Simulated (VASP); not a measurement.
# Mo5Os2 (a cell with a defect) in VASP: notebook

The runs below take Mo5Os2 (a cell with a defect) through single point, with PBE.

All numbers are computed with VASP 6.6.1; they aren't measurements. Logs are shortened: lines on timing, memory, paths and dates and some standing lists are left out, and cuts for length are marked.

## Step 1: Starting point

The cell holds a defect, 7 atoms: a = 4.924 Å, b = 4.924 Å, c = 4.924 Å, α = 90.00°, β = 90.00°, γ = 90.00°.

## Step 2: Single point, PBE

The input, INCAR:

```
SYSTEM = Mo5Os2
ALGO = Normal
EDIFF = 1E-6
ENCUT = 520
GGA = PE
ISIF = 2
ISMEAR = 1
LASPH = .TRUE.
LCHARG = .FALSE.
LREAL = .FALSE.
LWAVE = .FALSE.
NBANDS = 52
NELM = 80
PREC = Accurate
SIGMA = 0.15
```

The input, KPOINTS:

```
k-points
0
G
  3 3 3
  0 0 0
```

The input, POSCAR:

```
Mo5Os2
1.0
    4.9244980000      0.0000000000      0.0000000000
    0.0000000000      4.9244980000      0.0000000000
    0.0000000000      0.0000000000      4.9244980000
Os Mo
2 5
Direct
    0.0017924670     -0.0018753181     -0.0046965193
    0.5017904363      0.4981382874      0.5002249976
    0.2496577316     -0.0018671954      0.5067566278
    0.5017894210      0.7459931957     -0.0112277434
    0.7539296391     -0.0018665862      0.5067649535
    0.5017902332      0.2502766779     -0.0112358661
    0.0017760186      0.4981098581      0.2477590609
```

Potentials or basis: VASP PAW PBE potentials, release 64 (Os, Mo_sv).

Command:

```bash
cat potpaw_PBE.64/Os/POTCAR potpaw_PBE.64/Mo_sv/POTCAR > POTCAR
mpirun -np 1 vasp_std > vasp.out
```

OUTCAR:

```text
SYSTEM = Mo5Os2
   EDIFF = 1E-6
   ENCUT = 520
   GGA = PE
   ISIF = 2
   ISMEAR = 1
   LASPH = .TRUE.
   LREAL = .FALSE.
   NELM = 80
   PREC = Accurate

 ion  position               nearest neighbor table
   1  0.002  0.998  0.995-   5 2.70   3 2.70   4 2.76   4 2.76   6 2.76   6 2.76   7 2.76   7 2.76
                             3 2.80   5 2.80
   2  0.502  0.498  0.500-   6 2.70   4 2.70   3 2.76   5 2.76   3 2.76   5 2.76   7 2.76   7 2.76
                             4 2.80   6 2.80
   3  0.250  0.998  0.507-   5 2.44   5 2.48   1 2.70   2 2.76   2 2.76   1 2.80   6 2.95   4 2.95
                             7 3.03   7 3.03   4 3.10   6 3.10
   4  0.502  0.746  0.989-   6 2.44   6 2.48   2 2.70   1 2.76   1 2.76   2 2.80   5 2.95   3 2.95
                             7 3.03   7 3.03   3 3.10   5 3.10
   5  0.754  0.998  0.507-   3 2.44   3 2.48   1 2.70   2 2.76   2 2.76   1 2.80   6 2.95   4 2.95
                             7 3.03   7 3.03   4 3.10   6 3.10
   6  0.502  0.250  0.989-   4 2.44   4 2.48   2 2.70   1 2.76   1 2.76   2 2.80   5 2.95   3 2.95
                             7 3.03   7 3.03   3 3.10   5 3.10
   7  0.002  0.498  0.248-   1 2.76   2 2.76   1 2.76   2 2.76   6 3.03   5 3.03   3 3.03   4 3.03
                             6 3.03   4 3.03   5 3.03   3 3.03

  LATTYP: Found a simple cubic cell.
 ALAT       =     4.9244980000

  Lattice vectors:

 A1 = (   4.9244980000,   0.0000000000,   0.0000000000)
 A2 = (   0.0000000000,   4.9244980000,   0.0000000000)
 A3 = (   0.0000000000,   0.0000000000,   4.9244980000)

Analysis of symmetry for initial positions (statically):
=====================================================================
 Subroutine PRICEL returns:
 Original cell was already a primitive cell.

 Routine SETGRP: Setting up the symmetry group for a
 simple cubic supercell.

 Subroutine GETGRP returns: Found  1 space group operations
 (whereof  1 operations were pure point group operations)
 out of a pool of 48 trial point group operations.

The static configuration has the point symmetry C_1 .

Analysis of symmetry for dynamics (positions and initial velocities):
=====================================================================
 Subroutine PRICEL returns:
 Original cell was already a primitive cell.

 Routine SETGRP: Setting up the symmetry group for a
 simple cubic supercell.

 Subroutine GETGRP returns: Found  1 space group operations
 (whereof  1 operations were pure point group operations)
 out of a pool of 48 trial point group operations.

The dynamic configuration has the point symmetry C_1 .

 Subroutine INISYM returns: Found  1 space group operations
 (whereof  1 operations are pure point group operations),
 and found     1 'primitive' translations

----------------------------------------------------------------------------------------

                                     Primitive cell

  volume of cell :     119.4224

  direct lattice vectors                    reciprocal lattice vectors
     4.924498000  0.000000000  0.000000000     0.203066384  0.000000000  0.000000000
     0.000000000  4.924498000  0.000000000     0.000000000  0.203066384  0.000000000
     0.000000000  0.000000000  4.924498000     0.000000000  0.000000000  0.203066384

  length of vectors
     4.924498000  4.924498000  4.924498000     0.203066384  0.203066384  0.203066384

  position of ions in fractional coordinates (direct lattice)
     0.001792467  0.998124682  0.995303481
     0.501790436  0.498138287  0.500224998
     0.249657732  0.998132805  0.506756628
     0.501789421  0.745993196  0.988772257
     0.753929639  0.998133414  0.506764954
     0.501790233  0.250276678  0.988764134
     0.001776019  0.498109858  0.247759061

  ion indices of the primitive-cell ions
   primitive index   ion index
                 1           1
                 2           2
                 3           3
                 4           4
                 5           5
                 6           6
                 7           7

----------------------------------------------------------------------------------------

 KPOINTS: k-points

Automatic generation of k-mesh.
 Grid dimensions read from file:
 generate k-points for:    3    3    3

 Generating k-lattice:

  Cartesian coordinates                     Fractional coordinates (reciprocal lattice)
     0.067688795  0.000000000  0.000000000     0.333333333  0.000000000  0.000000000
     0.000000000  0.067688795  0.000000000     0.000000000  0.333333333  0.000000000
     0.000000000  0.000000000  0.067688795     0.000000000  0.000000000  0.333333333

  Length of vectors
     0.067688795  0.067688795  0.067688795

  Shift w.r.t. Gamma in fractional coordinates (k-lattice)
     0.000000000  0.000000000  0.000000000

 Subroutine IBZKPT returns following result:
 ===========================================

 Found     14 irreducible k-points:

 Following reciprocal coordinates:
            Coordinates               Weight
  0.000000  0.000000  0.000000      1.000000
  0.333333  0.000000  0.000000      2.000000
  0.000000  0.333333  0.000000      2.000000
  0.000000  0.000000  0.333333      2.000000
  0.333333  0.333333  0.000000      2.000000
  0.000000  0.333333  0.333333      2.000000
  0.333333  0.000000  0.333333      2.000000
 -0.333333  0.333333  0.000000      2.000000
 -0.333333  0.000000  0.333333      2.000000
  0.000000 -0.333333  0.333333      2.000000
  0.333333  0.333333  0.333333      2.000000
 -0.333333  0.333333  0.333333      2.000000
 -0.333333 -0.333333  0.333333      2.000000
  0.333333 -0.333333  0.333333      2.000000
   k-points           NKPTS =     14   k-points in BZ     NKDIM =     14   number of bands    NBANDS=     52
   number of dos      NEDOS =    301   number of ions     NIONS =      7
   total plane-waves  NPLWV =  64000
   dimension x,y,z NGX =    40 NGY =   40 NGZ =   40
   dimension x,y,z NGXF=    80 NGYF=   80 NGZF=   80
   ions per type =               2   5
   NGX,Y,Z   is equivalent  to a cutoff of  13.50, 13.50, 13.50 a.u.
   NGXF,Y,Z  is equivalent  to a cutoff of  27.01, 27.01, 27.01 a.u.
 SYSTEM =  Mo5Os2
   PREC   = accura    normal or accurate (medium, high low for compatibility)
   ISTART =      0    job   : 0-new  1-cont  2-samecut
   ICHARG =      2    charge: 1-file 2-atom 10-const
   ISPIN  =      1    spin polarized calculation?
   LNONCOLLINEAR =      F non collinear calculations
   LSORBIT =      F    spin-orbit coupling
   LASPH  =      T    aspherical Exc in radial PAW
   ENCUT  =  520.0 eV  38.22 Ry    6.18 a.u.   9.16  9.16  9.16*2*pi/ulx,y,z
   NELM   =     80;   NELMIN=  2; NELMDL= -5     # of ELM steps
   EDIFF  = 0.1E-05   stopping-criterion for ELM
   LREAL  =      F    real-space projection
   EDIFFG = 0.1E-04   stopping-criterion for IOM
   NSW    =      0    number of steps for IOM
   IBRION =     -1    ionic relax: 0-MD 1-quasi-New 2-CG
   NFREE  =      0    steps in history (QN), initial steepest desc. (CG)
   ISIF   =      2    stress and relaxation
   ISYM   =      2    0-nonsym 1-usesym 2-fastsym
   POTIM  = 0.5000    time-step for ionic-motion
   TEBEG  =    0.0;   TEEND  =   0.0 temperature during run
   PSTRESS=    0.0 pullay stress
   NELECT =      86.0000    total number of electrons
   NUPDOWN=      -1.0000    fix difference up-down
   EMIN   =  10.00;   EMAX   =-10.00  energy-range for DOS
   EFERMI =   0.00;   METHOD = LEGACY
   ISMEAR =     1;   SIGMA  =   0.15  broadening in eV -4-tet -1-fermi 0-gaus
   EFERMI_NEDOS =   21; number of points for ismear=-14 and -15
   IALGO  =     38    algorithm
   IMIX   =      4    mixing-type and parameters
     AMIX     =   0.40;   BMIX     =  1.00
     AMIX_MAG =   1.60;   BMIX_MAG =  1.00
  volume/ion in A,a.u.               =      17.06       115.13
  Fermi-wavevector in a.u.,A,eV,Ry     =   1.467390  2.772966 29.296536  2.153235
  Thomas-Fermi vector in A             =   2.583014
   LORBIT       =      0    0 simple, 1 ext, 2 COOP (PROOUT), +10 PAW based schemes
   GGA     = PE    functional components
   LHFCALC =     F    Hartree Fock is set to
   AEXX    =    0.0000 exact exchange contribution
   IVDW    =     0    specifies the selected vdW correction
   LEPSILON=     F    determine dielectric tensor
   LRPA    =     F    only Hartree local field effects (RPA)
 non-spin polarized calculation
 Methfessel and Paxton  Order N= 1 SIGMA  =   0.15
  energy-cutoff  :      520.00
  volume of cell :      119.42
 maximum number of plane-waves:      3235
 NGX is ok and might be reduce to    40
   NGX = 19   NGY = 19   NGZ = 19

 number of electron      85.9999998 magnetization

 Free energy of the ion-electron system (eV)
  ---------------------------------------------------
  ext. energy  EPLUGINS =         0.00000000
  ---------------------------------------------------
  free energy    TOTEN  =       -74.96395623 eV

  energy without entropy =      -74.94198677  energy(sigma->0) =      -74.95663308

 E-fermi :   9.6096     XC(G=0): -12.7462

 val. band max:        9.5997173221   @ k =   0.0000   0.0000   0.3333
 cond. band min:       9.6374068377   @ k =   0.0000   0.3333   0.0000
 fundamental gap:      0.0376895156
 Fermi energy:         9.6095690659

 k-point     1 :       0.0000    0.0000    0.0000
  band No.  band energies     occupation
      1     -51.6226      2.00000
      2     -51.2716      2.00000
      3     -51.2046      2.00000
      4     -50.8986      2.00000
      5     -50.8985      2.00000
      6     -26.4026      2.00000
[... 44 lines left out ...]
     51      11.5887     -0.00000
     52      12.0947     -0.00000

 k-point     2 :       0.3333    0.0000    0.0000
  band No.  band energies     occupation
      1     -51.6209      2.00000
      2     -51.2489      2.00000
      3     -51.1481      2.00000
      4     -50.9835      2.00000
      5     -50.8987      2.00000
      6     -26.3495      2.00000
[... 44 lines left out ...]
     51      11.7736     -0.00000
     52      12.2618     -0.00000
[... 603 lines left out ...]
     51      11.7993     -0.00000
     52      11.9632     -0.00000

 k-point    14 :       0.3333   -0.3333    0.3333
  band No.  band energies     occupation
      1     -51.6197      2.00000
      2     -51.1705      2.00000
      3     -51.1439      2.00000
      4     -50.9909      2.00000
      5     -50.9784      2.00000
      6     -25.8872      2.00000
[... 44 lines left out ...]
     51      11.7993     -0.00000
     52      11.9628     -0.00000

------------------------ aborting loop because EDIFF is reached ----------------------------------------

  FORCE on cell =-STRESS in cart. coord.  units (eV):
  Direction    XX          YY          ZZ          XY          YZ          ZX
  --------------------------------------------------------------------------------------
  -------------------------------------------------------------------------------------
  Total       -1.0200809     -1.0211645     -7.0498470     -0.0000572     -0.0003825      0.0004076
  in kB      -13.6854573    -13.6999948    -94.5811037     -0.0007679     -0.0051316      0.0054687
  external PRESSURE =     -40.6555186 kB  Pullay stress =       0.0000000 kB

 VOLUME and BASIS-vectors are now :
 -----------------------------------------------------------------------------
  energy-cutoff  :      520.00
  volume of cell :      119.42
      direct lattice vectors                 reciprocal lattice vectors
     4.924498000  0.000000000  0.000000000     0.203066384  0.000000000  0.000000000
     0.000000000  4.924498000  0.000000000     0.000000000  0.203066384  0.000000000
     0.000000000  0.000000000  4.924498000     0.000000000  0.000000000  0.203066384

 POSITION                                       TOTAL-FORCE (eV/Angst)
 -----------------------------------------------------------------------------------
      0.00883      4.91526      4.90137        -0.000217     -0.000078      0.012357
      2.47107      2.45308      2.46336        -0.000002     -0.000007     -0.012234
      1.22944      4.91530      2.49552         0.013311     -0.000049      0.020612
      2.47106      3.67364      4.86921         0.000120      0.013765     -0.020675
      3.71272      4.91531      2.49556        -0.013433     -0.000040      0.020403
      2.47106      1.23249      4.86917         0.000082     -0.013953     -0.020593
      0.00875      2.45294      1.22009         0.000139      0.000361      0.000131
 -----------------------------------------------------------------------------------
    total drift:                                0.000137     -0.000235     -0.000025

  FREE ENERGIE OF THE ION-ELECTRON SYSTEM (eV)
  ---------------------------------------------------
  free  energy   TOTEN  =       -74.9639562296 eV

  energy  without entropy=      -74.9419867666  energy(sigma->0) =      -74.95663308
```

Wall time 1.7 min (1 thread of Intel Xeon Platinum 8488C (Sapphire Rapids), shared host); peak memory 0.27 GiB.

Results:

| Quantity | Value |
| --- | --- |
| Free energy | -74.9640 eV |
| Pressure | -4.1 GPa |
| Largest force | 0.025 eV/Å |
| Band gap on the k mesh | none (metal or under the smearing width) |

Forces on the atoms (eV/Å):
```
Os   0.000  0.000  0.012
Os   0.000  0.000 -0.012
Mo   0.013  0.000  0.021
Mo   0.000  0.014 -0.021
Mo  -0.013  0.000  0.020
Mo   0.000 -0.014 -0.021
Mo   0.000  0.000  0.000
```

Levels at points of the mesh, in eV from the Fermi level:
```tsv
k point	band 39	band 40	band 41	band 42	band 43	band 44	band 45	band 46	band 47	band 48
(0.00, 0.00, 0.00)	-1.21	-1.20	-1.20	-1.01	-0.65	-0.65	1.14	1.21	1.24	1.24
```

Caveat: the k mesh is coarse (spacing up to 0.43 Å⁻¹), so the values aren't converged. Spin-orbit coupling is left out, which matters for the levels of Os.

## Step 3: Single point, PBE

The input, INCAR:

```
SYSTEM = Mo5Os2
ALGO     = Normal         ! electronic algorithm
EDIFF    = 1E-7           ! SCF threshold, eV
ENCUT    = 520            ! plane-wave cutoff, eV
GGA      = PE             ! functional
ISIF     = 2              ! what is computed and relaxed
ISMEAR   = 1              ! smearing method
LASPH    = .True.         ! aspherical terms in the spheres
LCHARG   = .False.        ! write CHGCAR
LREAL    = .False.        ! projectors in reciprocal space
LWAVE    = .False.        ! write WAVECAR
NBANDS   = 52             ! bands
NELM     = 80             ! most SCF steps
PREC     = Accurate       ! precision mode
SIGMA    = 0.15           ! smearing width, eV
```

The input, KPOINTS:

```
k-points
0
Gamma
  3 3 3
  0 0 0
```

The input, POSCAR:

```
Mo5Os2
1.0
    4.9244980000      0.0000000000      0.0000000000
    0.0000000000      4.9244980000      0.0000000000
    0.0000000000      0.0000000000      4.9244980000
Os Mo
2 5
Direct
   -0.0032748516      0.0008216066      0.0215615886
    0.5287389699      0.4853335304      0.4980503597
    0.1945981093     -0.1288188156      0.5583137611
    0.5095209705      0.7498831353      0.0014308057
    0.7193250967      0.0105629041      0.5048447578
    0.4862010300      0.2546342795     -0.0124599502
    0.0109042587      0.4900710692      0.2244090667
```

Potentials or basis: VASP PAW PBE potentials, release 64 (Os, Mo_sv).

Command:

```bash
cat potpaw_PBE.64/Os/POTCAR potpaw_PBE.64/Mo_sv/POTCAR > POTCAR
mpirun -np 1 vasp_std > vasp.out
```

Wall time 1.9 min (1 thread of Intel Xeon Platinum 8488C (Sapphire Rapids), shared host); peak memory 0.27 GiB.

It converged, with:

- Free energy: -73.4789 eV
- Pressure: 0.9 GPa
- Largest force: 2.290 eV/Å
- Band gap on the k mesh: none (metal or under the smearing width)

Forces in eV/Å, atoms in the order of the input:
```
Os  -0.180 -0.337 -0.299
Os  -0.554 -0.511  0.171
Mo   1.114  1.812 -0.850
Mo  -0.093 -0.238  0.129
Mo  -0.069 -0.304  0.192
Mo  -0.125 -0.209  0.281
Mo  -0.092 -0.212  0.376
```

Stress tensor (GPa, compression positive):
```
 0.73 -4.51 -0.25
-4.51  5.56  2.39
-0.25  2.39 -3.58
```

Levels at points of the mesh, in eV from the Fermi level:
```
           k point  band 41  band 42  band 43  band 44  band 45  band 46
(0.00, 0.00, 0.00)    -1.08    -0.95    -0.63    -0.58     0.39     0.79
```

Caveat: the k mesh is coarse (spacing up to 0.43 Å⁻¹), so the values aren't converged. The run has no spin-orbit coupling, so splittings on Os are missing.
